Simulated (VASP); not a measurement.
# Ti3In (Pm-3m) in VASP: notebook

Ti3In is run at these levels: r2SCAN; tasks: single point, relaxation of cell and atoms.

All numbers are computed with VASP 6.6.1; they aren't measurements. Logs are shortened: lines on timing, memory, paths and dates and some standing lists are left out, and cuts for length are marked.

**1. The cell of the first run**

Symmetry: Pm-3m, No. 221, cubic system. Conventional cell: a = 4.155 Å, b = 4.155 Å, c = 4.155 Å, α = 90.00°, β = 90.00°, γ = 90.00°. Within 3.9 Å of Ti (site symmetry 4/mmm) lie 8 Ti at 2.94 Å and 4 In at 2.94 Å. Within 3.9 Å of In (site symmetry m-3m) lie 12 Ti at 2.94 Å.

**2. Single point, r2SCAN**

File POSCAR:

```
Ti3In
1.0
    4.1546229354      0.0000000000      0.0000000000
    0.0000000000      4.1546229354      0.0000000000
    0.0000000000      0.0000000000      4.1546229354
Ti In
3 1
Direct
    0.0000000000      0.5000000000      0.5000000000
    0.5000000000      0.0000000000      0.5000000000
    0.5000000000      0.5000000000      0.0000000000
    0.0000000000      0.0000000000      0.0000000000
```

File INCAR.step1:

```
SYSTEM = Ti3In
PREC = Accurate ; ENCUT = 520
ISMEAR = -1 ; SIGMA = 0.05
LREAL = .FALSE. ; LASPH = .TRUE.
NELM = 80 ; NBANDS = 32
GGA = PE ; ALGO = Normal
EDIFF = 1E-4 ; LWAVE = .TRUE.
LCHARG = .FALSE.
```

File INCAR.step2:

```
SYSTEM = Ti3In
PREC = Accurate ; ENCUT = 520
EDIFF = 1E-6 ; ISMEAR = -1
SIGMA = 0.05 ; LREAL = .FALSE.
LASPH = .TRUE. ; NELM = 80
ALGO = Normal ; ISIF = 2
LWAVE = .FALSE. ; LCHARG = .TRUE.
METAGGA = R2SCAN ; LMIXTAU = .TRUE.
LELF = .TRUE. ; LVHAR = .TRUE.
NBANDS = 32 ; ISTART = 1
```

File KPOINTS:

```
Automatic mesh
0
G
  6 6 6
  0 0 0
```

Potentials or basis: VASP PAW PBE potentials, release 64 (Ti_sv, In_d).

Run with:

```bash
$ cat potpaw_PBE.64/Ti_sv/POTCAR potpaw_PBE.64/In_d/POTCAR > POTCAR
$ cp INCAR.step1 INCAR
$ mpirun -np 1 vasp_std > vasp.out
$ cp INCAR.step2 INCAR
$ mpirun -np 1 vasp_std > vasp.out
```

OUTCAR:

```text
SYSTEM = Ti3In
   PREC = Accurate
   ENCUT = 520
   EDIFF = 1E-6
   ISMEAR = -1
   LREAL = .FALSE.
   LASPH = .TRUE.
   NELM = 80
   ISIF = 2
   METAGGA = R2SCAN
   ISTART = 1

 ion  position               nearest neighbor table
   1  0.000  0.500  0.500-   4 2.94   4 2.94   4 2.94   4 2.94
   2  0.500  0.000  0.500-   4 2.94   4 2.94   4 2.94   4 2.94
   3  0.500  0.500  0.000-   4 2.94   4 2.94   4 2.94   4 2.94
   4  0.000  0.000  0.000-   1 2.94   2 2.94   3 2.94   1 2.94   2 2.94   1 2.94   3 2.94   1 2.94
                             2 2.94   3 2.94   2 2.94   3 2.94

  LATTYP: Found a simple cubic cell.
 ALAT       =     4.1546229354

  Lattice vectors:

 A1 = (   4.1546229354,   0.0000000000,   0.0000000000)
 A2 = (   0.0000000000,   4.1546229354,   0.0000000000)
 A3 = (   0.0000000000,   0.0000000000,   4.1546229354)

Analysis of symmetry for initial positions (statically):
=====================================================================
 Subroutine PRICEL returns:
 Original cell was already a primitive cell.

 Routine SETGRP: Setting up the symmetry group for a
 simple cubic supercell.

 Subroutine GETGRP returns: Found 48 space group operations
 (whereof 48 operations were pure point group operations)
 out of a pool of 48 trial point group operations.

The static configuration has the point symmetry O_h .

Analysis of symmetry for dynamics (positions and initial velocities):
=====================================================================
 Subroutine PRICEL returns:
 Original cell was already a primitive cell.

 Routine SETGRP: Setting up the symmetry group for a
 simple cubic supercell.

 Subroutine GETGRP returns: Found 48 space group operations
 (whereof 48 operations were pure point group operations)
 out of a pool of 48 trial point group operations.

The dynamic configuration has the point symmetry O_h .

 Subroutine INISYM returns: Found 48 space group operations
 (whereof 48 operations are pure point group operations),
 and found     1 'primitive' translations

[... 85 lines left out ...]
   ISTART =      1    job   : 0-new  1-cont  2-samecut
   ICHARG =      0    charge: 1-file 2-atom 10-const
   ISPIN  =      1    spin polarized calculation?
   LNONCOLLINEAR =      F non collinear calculations
   LSORBIT =      F    spin-orbit coupling
   LASPH  =      T    aspherical Exc in radial PAW
   ENCUT  =  520.0 eV  38.22 Ry    6.18 a.u.   7.72  7.72  7.72*2*pi/ulx,y,z
   NELM   =     80;   NELMIN=  2; NELMDL=  0     # of ELM steps
   EDIFF  = 0.1E-05   stopping-criterion for ELM
   LREAL  =      F    real-space projection
   EDIFFG = 0.1E-04   stopping-criterion for IOM
   NSW    =      0    number of steps for IOM
   IBRION =     -1    ionic relax: 0-MD 1-quasi-New 2-CG
   NFREE  =      0    steps in history (QN), initial steepest desc. (CG)
   ISIF   =      2    stress and relaxation
   ISYM   =      2    0-nonsym 1-usesym 2-fastsym
   POTIM  = 0.5000    time-step for ionic-motion
   TEBEG  =    0.0;   TEEND  =   0.0 temperature during run
   PSTRESS=    0.0 pullay stress
   NELECT =      49.0000    total number of electrons
   NUPDOWN=      -1.0000    fix difference up-down
   EMIN   =  10.00;   EMAX   =-10.00  energy-range for DOS
   EFERMI =   0.00;   METHOD = LEGACY
   ISMEAR =    -1;   SIGMA  =   0.05  broadening in eV -4-tet -1-fermi 0-gaus
   EFERMI_NEDOS =   21; number of points for ismear=-14 and -15
   IALGO  =     38    algorithm
   IMIX   =      4    mixing-type and parameters
     AMIX     =   0.40;   BMIX     =  1.00
     AMIX_MAG =   1.60;   BMIX_MAG =  1.00
  volume/ion in A,a.u.               =      17.93       120.98
  Fermi-wavevector in a.u.,A,eV,Ry     =   1.441922  2.724838 28.288423  2.079140
  Thomas-Fermi vector in A             =   2.560500
   LORBIT       =      0    0 simple, 1 ext, 2 COOP (PROOUT), +10 PAW based schemes
   METAGGA = R2SCAN    functional components
   LHFCALC =     F    Hartree Fock is set to
   AEXX    =    0.0000 exact exchange contribution
   IVDW    =     0    specifies the selected vdW correction
   LEPSILON=     F    determine dielectric tensor
   LRPA    =     F    only Hartree local field effects (RPA)
 non-spin polarized calculation
  energy-cutoff  :      520.00
  volume of cell :       71.71
 maximum number of plane-waves:      1956
 NGX is ok and might be reduce to    32
   NGX = 15   NGY = 15   NGZ = 15

 number of electron      48.9999986 magnetization

 Free energy of the ion-electron system (eV)
  ---------------------------------------------------
  ext. energy  EPLUGINS =         0.00000000
  ---------------------------------------------------
  free energy    TOTEN  =       -62.12065580 eV

  energy without entropy =      -62.08660051  energy(sigma->0) =      -62.10362816

 E-fermi :   8.9678     XC(G=0): -12.5133

 val. band max:        8.9014930109   @ k =   0.5000   0.1667   0.0000
 cond. band min:       9.0077142223   @ k =   0.3333   0.1667   0.1667
 fundamental gap:      0.1062212114
 Fermi energy:         8.9678357443

 k-point     1 :       0.0000    0.0000    0.0000
  band No.  band energies     occupation
      1     -50.1747      2.00000
      2     -50.0612      2.00000
      3     -50.0612      2.00000
      4     -25.5517      2.00000
      5     -25.5517      2.00000
      6     -25.5517      2.00000
[... 689 lines left out ...]
     31      10.9843      0.00000
     32      11.2546      0.00000

------------------------ aborting loop because EDIFF is reached ----------------------------------------

  FORCE on cell =-STRESS in cart. coord.  units (eV):
  Direction    XX          YY          ZZ          XY          YZ          ZX
  --------------------------------------------------------------------------------------
  -------------------------------------------------------------------------------------
  Total        0.1920553      0.1920553      0.1920553     -0.0000000      0.0000000     -0.0000000
  in kB        4.2908374      4.2908374      4.2908374     -0.0000000      0.0000000     -0.0000000
  external PRESSURE =       4.2908374 kB  Pullay stress =       0.0000000 kB

 VOLUME and BASIS-vectors are now :
 -----------------------------------------------------------------------------
  energy-cutoff  :      520.00
  volume of cell :       71.71
      direct lattice vectors                 reciprocal lattice vectors
     4.154622935  0.000000000  0.000000000     0.240695730  0.000000000  0.000000000
     0.000000000  4.154622935  0.000000000     0.000000000  0.240695730  0.000000000
     0.000000000  0.000000000  4.154622935     0.000000000  0.000000000  0.240695730

 POSITION                                       TOTAL-FORCE (eV/Angst)
 -----------------------------------------------------------------------------------
      0.00000      2.07731      2.07731         0.000000      0.000000      0.000000
      2.07731      0.00000      2.07731         0.000000      0.000000      0.000000
      2.07731      2.07731      0.00000         0.000000      0.000000      0.000000
      0.00000      0.00000      0.00000         0.000000      0.000000      0.000000
 -----------------------------------------------------------------------------------
    total drift:                                0.000000     -0.000000     -0.000000

  FREE ENERGIE OF THE ION-ELECTRON SYSTEM (eV)
  ---------------------------------------------------
  free  energy   TOTEN  =       -62.1206558032 eV

  energy  without entropy=      -62.0866005073  energy(sigma->0) =      -62.10362816
```

Wall time 4.8 min (1 thread of Intel Xeon 8259CL, shared host); peak memory 0.2 GiB.

Results:

```yaml
Free_energy: -62.1207 eV
Pressure: 0.4 GPa
Band_gap_on_the_k_mesh: zero (an odd number of electrons rules out a gap without spin polarisation)
```

Levels at points of the mesh, in eV from the Fermi level:
| k point | band 21 | band 22 | band 23 | band 24 | band 25 | band 26 | band 27 | band 28 |
| --- | --- | --- | --- | --- | --- | --- | --- | --- |
| (0.00, 0.00, 0.00) | -1.37 | -0.99 | -0.99 | -0.99 | 0.65 | 0.65 | 0.65 | 1.86 |
| (0.50, 0.00, 0.00) | -1.46 | -1.46 | -0.66 | -0.13 | 0.47 | 0.47 | 0.94 | 1.27 |
| (0.50, 0.50, 0.00) | -1.66 | -1.63 | -0.46 | -0.19 | -0.19 | 0.69 | 0.69 | 1.63 |
| (0.50, 0.50, 0.50) | -1.84 | -1.75 | -1.75 | -1.75 | 0.42 | 0.71 | 0.71 | 0.71 |

Caveat: the PAW data sets were made with another functional, which shifts forces and pressure a little; spin-orbit coupling is left out, which moves the levels of the heavy elements.

**3. Relaxation of cell and atoms, r2SCAN**

File POSCAR:

```
Ti3In
1.0
    4.1562280000      0.0000000000      0.0000000000
    0.0000000000      4.1562280000      0.0000000000
    0.0000000000      0.0000000000      4.1562280000
Ti In
3 1
Direct
    0.0000000000      0.5000000000      0.5000000000
    0.5000000000      0.0000000000      0.5000000000
    0.5000000000      0.5000000000      0.0000000000
    0.0000000000      0.0000000000      0.0000000000
```

File INCAR.step1:

```
PREC = Accurate
ENCUT = 600
ISMEAR = -1
SIGMA = 0.05
LREAL = False
LASPH = True
NELM = 80
GGA = PE
ALGO = Normal
EDIFF = 1E-4
LWAVE = True
LCHARG = False
```

File INCAR.step2:

```
PREC = Accurate
ENCUT = 600
EDIFF = 1E-6
ISMEAR = -1
SIGMA = 0.05
LREAL = False
LASPH = True
NELM = 80
ALGO = Normal
ISIF = 3
LWAVE = False
LCHARG = False
METAGGA = R2SCAN
LMIXTAU = True
IBRION = 2
NSW = 80
EDIFFG = -0.03
ISTART = 1
```

File KPOINTS:

```
Automatic mesh
0
Gamma
  6 6 6
```

Potentials or basis: VASP PAW PBE potentials, release 64 (Ti_sv, In_d).

Run with:

```bash
$ cat potpaw_PBE.64/Ti_sv/POTCAR potpaw_PBE.64/In_d/POTCAR > POTCAR
$ cp INCAR.step1 INCAR
$ mpirun -np 1 vasp_std > vasp.out
$ cp INCAR.step2 INCAR
$ mpirun -np 1 vasp_std > vasp.out
```

Run time: 10 min. Hardware: 1 thread of Intel Xeon 8259CL, shared host; peak memory 0.25 GiB.

Results (log left out):

| Quantity | Value |
| --- | --- |
| Free energy | -62.1205 eV |
| Relaxed volume | 18.04 Å³/atom |
| Relaxed cell | a = 4.163 Å, b = 4.163 Å, c = 4.163 Å, α = 90.00°, β = 90.00°, γ = 90.00° |
| Space group after relaxing (to 0.1 Å) | Pm-3m (No. 221) |
| Energy gained by relaxing | 0.0 meV/atom |
| Ionic steps | 2 |
| Pressure after relaxing | -0.2 GPa |
| Band gap on the k mesh | zero (an odd number of electrons rules out a gap without spin polarisation) |

Final structure:
```
Ti In
1.0
     4.16295    0.00000    0.00000
     0.00000    4.16295    0.00000
     0.00000    0.00000    4.16295
Ti In
3 1
Direct
  0.00000 0.50000 0.50000
  0.50000 0.00000 0.50000
  0.50000 0.50000 0.00000
  0.00000 0.00000 0.00000
```

Levels at points of the mesh, in eV from the Fermi level:
| k point | band 22 | band 23 | band 24 | band 25 | band 26 | band 27 |
| --- | --- | --- | --- | --- | --- | --- |
| (0.00, 0.00, 0.00) | -0.98 | -0.98 | -0.98 | 0.64 | 0.64 | 0.64 |
| (0.50, 0.00, 0.00) | -1.45 | -0.65 | -0.12 | 0.46 | 0.46 | 0.94 |
| (0.50, 0.50, 0.00) | -1.62 | -0.46 | -0.18 | -0.18 | 0.68 | 0.68 |
| (0.50, 0.50, 0.50) | -1.75 | -1.75 | -1.75 | 0.41 | 0.71 | 0.71 |

Caveat: the PAW data sets were made with another functional, which shifts forces and pressure a little; spin-orbit coupling is left out, which moves the levels of the heavy elements.

The gap in the log of VASP goes by the Fermi energy; the results here count the filled bands.